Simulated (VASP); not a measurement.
Write the native input for VASP 6.6.1 that does the following.

```
Task                   : electric field gradients
Functional             : r2SCAN
Potentials or basis    : VASP PAW PBE potentials, release 64 (Ni, P, O, Li_sv)
Cutoff                 : 520 eV
k mesh                 : 6 × 6 × 4
Occupations            : fermi-dirac, width 0.02 eV
Spin                   : collinear spin, ferromagnetic start
Starting moments       : [1.7, 1.7, 0.0, 0.0, 0.0, 0.0, 0.0, 0.0, 0.0, 0.0, 0.0, 0.0, 0.0, 0.0] μB
Dipole correction      : no
Further INCAR settings : ALGO = Normal; EDIFF = 1e-08; NBANDS = 59
```

LiNiPO4:

```
Ni P O Li
1.0
     2.67900   -4.06360    0.00000
     2.67900    4.06360    0.00000
     0.00000    0.00000    6.12410
Ni P O Li
2 2 8 2
Direct
  0.00000 0.00000 0.50000
  0.00000 0.00000 0.00000
  0.35058 0.64942 0.75000
  0.64942 0.35058 0.25000
  0.29768 0.23747 0.25000
  0.70232 0.76253 0.75000
  0.23747 0.29768 0.75000
  0.76253 0.70232 0.25000
  0.75433 0.24567 0.45656
  0.24567 0.75433 0.95656
  0.24567 0.75433 0.54344
  0.75433 0.24567 0.04344
  0.67149 0.32851 0.75000
  0.32851 0.67149 0.25000
```

One way to write it, as run:

POSCAR

```
LiNiPO4
1.0
    2.6790000000     -4.0636000000      0.0000000000
    2.6790000000      4.0636000000      0.0000000000
    0.0000000000      0.0000000000      6.1241000000
Ni P O Li
2 2 8 2
Direct
    0.0000000000      0.0000000000      0.5000000000
    0.0000000000      0.0000000000      0.0000000000
    0.3505813186      0.6494186814      0.7500000000
    0.6494186814      0.3505813186      0.2500000000
    0.2976787930      0.2374713145      0.2500000000
    0.7023212070      0.7625286855      0.7500000000
    0.2374713145      0.2976787930      0.7500000000
    0.7625286855      0.7023212070      0.2500000000
    0.7543270300      0.2456729700      0.4565593878
    0.2456729700      0.7543270300      0.9565593878
    0.2456729700      0.7543270300      0.5434406122
    0.7543270300      0.2456729700      0.0434406122
    0.6714881251      0.3285118749      0.7500000000
    0.3285118749      0.6714881251      0.2500000000
```

INCAR.step1

```
SYSTEM = LiNiPO4
PREC = Accurate
ENCUT = 520
ISMEAR = -1
SIGMA = 0.02
LREAL = .False.
LASPH = .True.
NELM = 150
ISPIN = 2
MAGMOM = 1.7 1.7 0 0 0 0 0 0 0 0 0 0 0 0
LMAXMIX = 4
NBANDS = 59
GGA = PE
ALGO = Normal
EDIFF = 1E-4
LWAVE = .True.
LCHARG = .False.
KPAR = 4
```

INCAR.step2

```
SYSTEM = LiNiPO4
PREC = Accurate
ENCUT = 520
EDIFF = 1E-8
ISMEAR = -1
SIGMA = 0.02
LREAL = .False.
LASPH = .True.
NELM = 150
ALGO = Normal
ISIF = 2
LWAVE = .False.
LCHARG = .False.
ISPIN = 2
MAGMOM = 1.7 1.7 0 0 0 0 0 0 0 0 0 0 0 0
LORBIT = 11
LMAXMIX = 4
METAGGA = R2SCAN
LMIXTAU = .True.
LEFG = .True.
NBANDS = 59
ISTART = 1
KPAR = 4
```

KPOINTS

```
regular mesh
0
Gamma
  6 6 4
  0 0 0
```

Potentials or basis: VASP PAW PBE potentials, release 64 (Ni, P, O, Li_sv).

Run with:

```sh
$ cat potpaw_PBE.64/Ni/POTCAR potpaw_PBE.64/P/POTCAR potpaw_PBE.64/O/POTCAR potpaw_PBE.64/Li_sv/POTCAR > POTCAR
$ cp INCAR.step1 INCAR
$ mpirun -np 4 vasp_std > vasp.out
$ cp INCAR.step2 INCAR
$ mpirun -np 4 vasp_std > vasp.out
```

It gave:

```yaml
Largest_force: 0.518 eV/Å
Band_gap_on_the_k_mesh: 2.48 eV, indirect (least direct gap 2.53 eV)
Net_moment: 4.00 μB per cell
Site_moments: Ni +1.72; P +0.01; O +0.08, +0.04; Li -0.00 μB
Valence_electrons_inside_the_program's_atomic_spheres: Ni 8.81; P 2.39; O 5.17, 5.21; Li 2.04
```

Caveat: without QUAD_EFG the Cq values of the log hold for a quadrupole moment of 1 mb, not for the nuclei; the PAW data sets were made with another functional, which shifts forces and pressure a little.

It took 16 min on 4 MPI ranks on AMD EPYC 7R43 64-Core Processor (Zen 3), on a shared host, peak memory 0.62 GiB a rank.
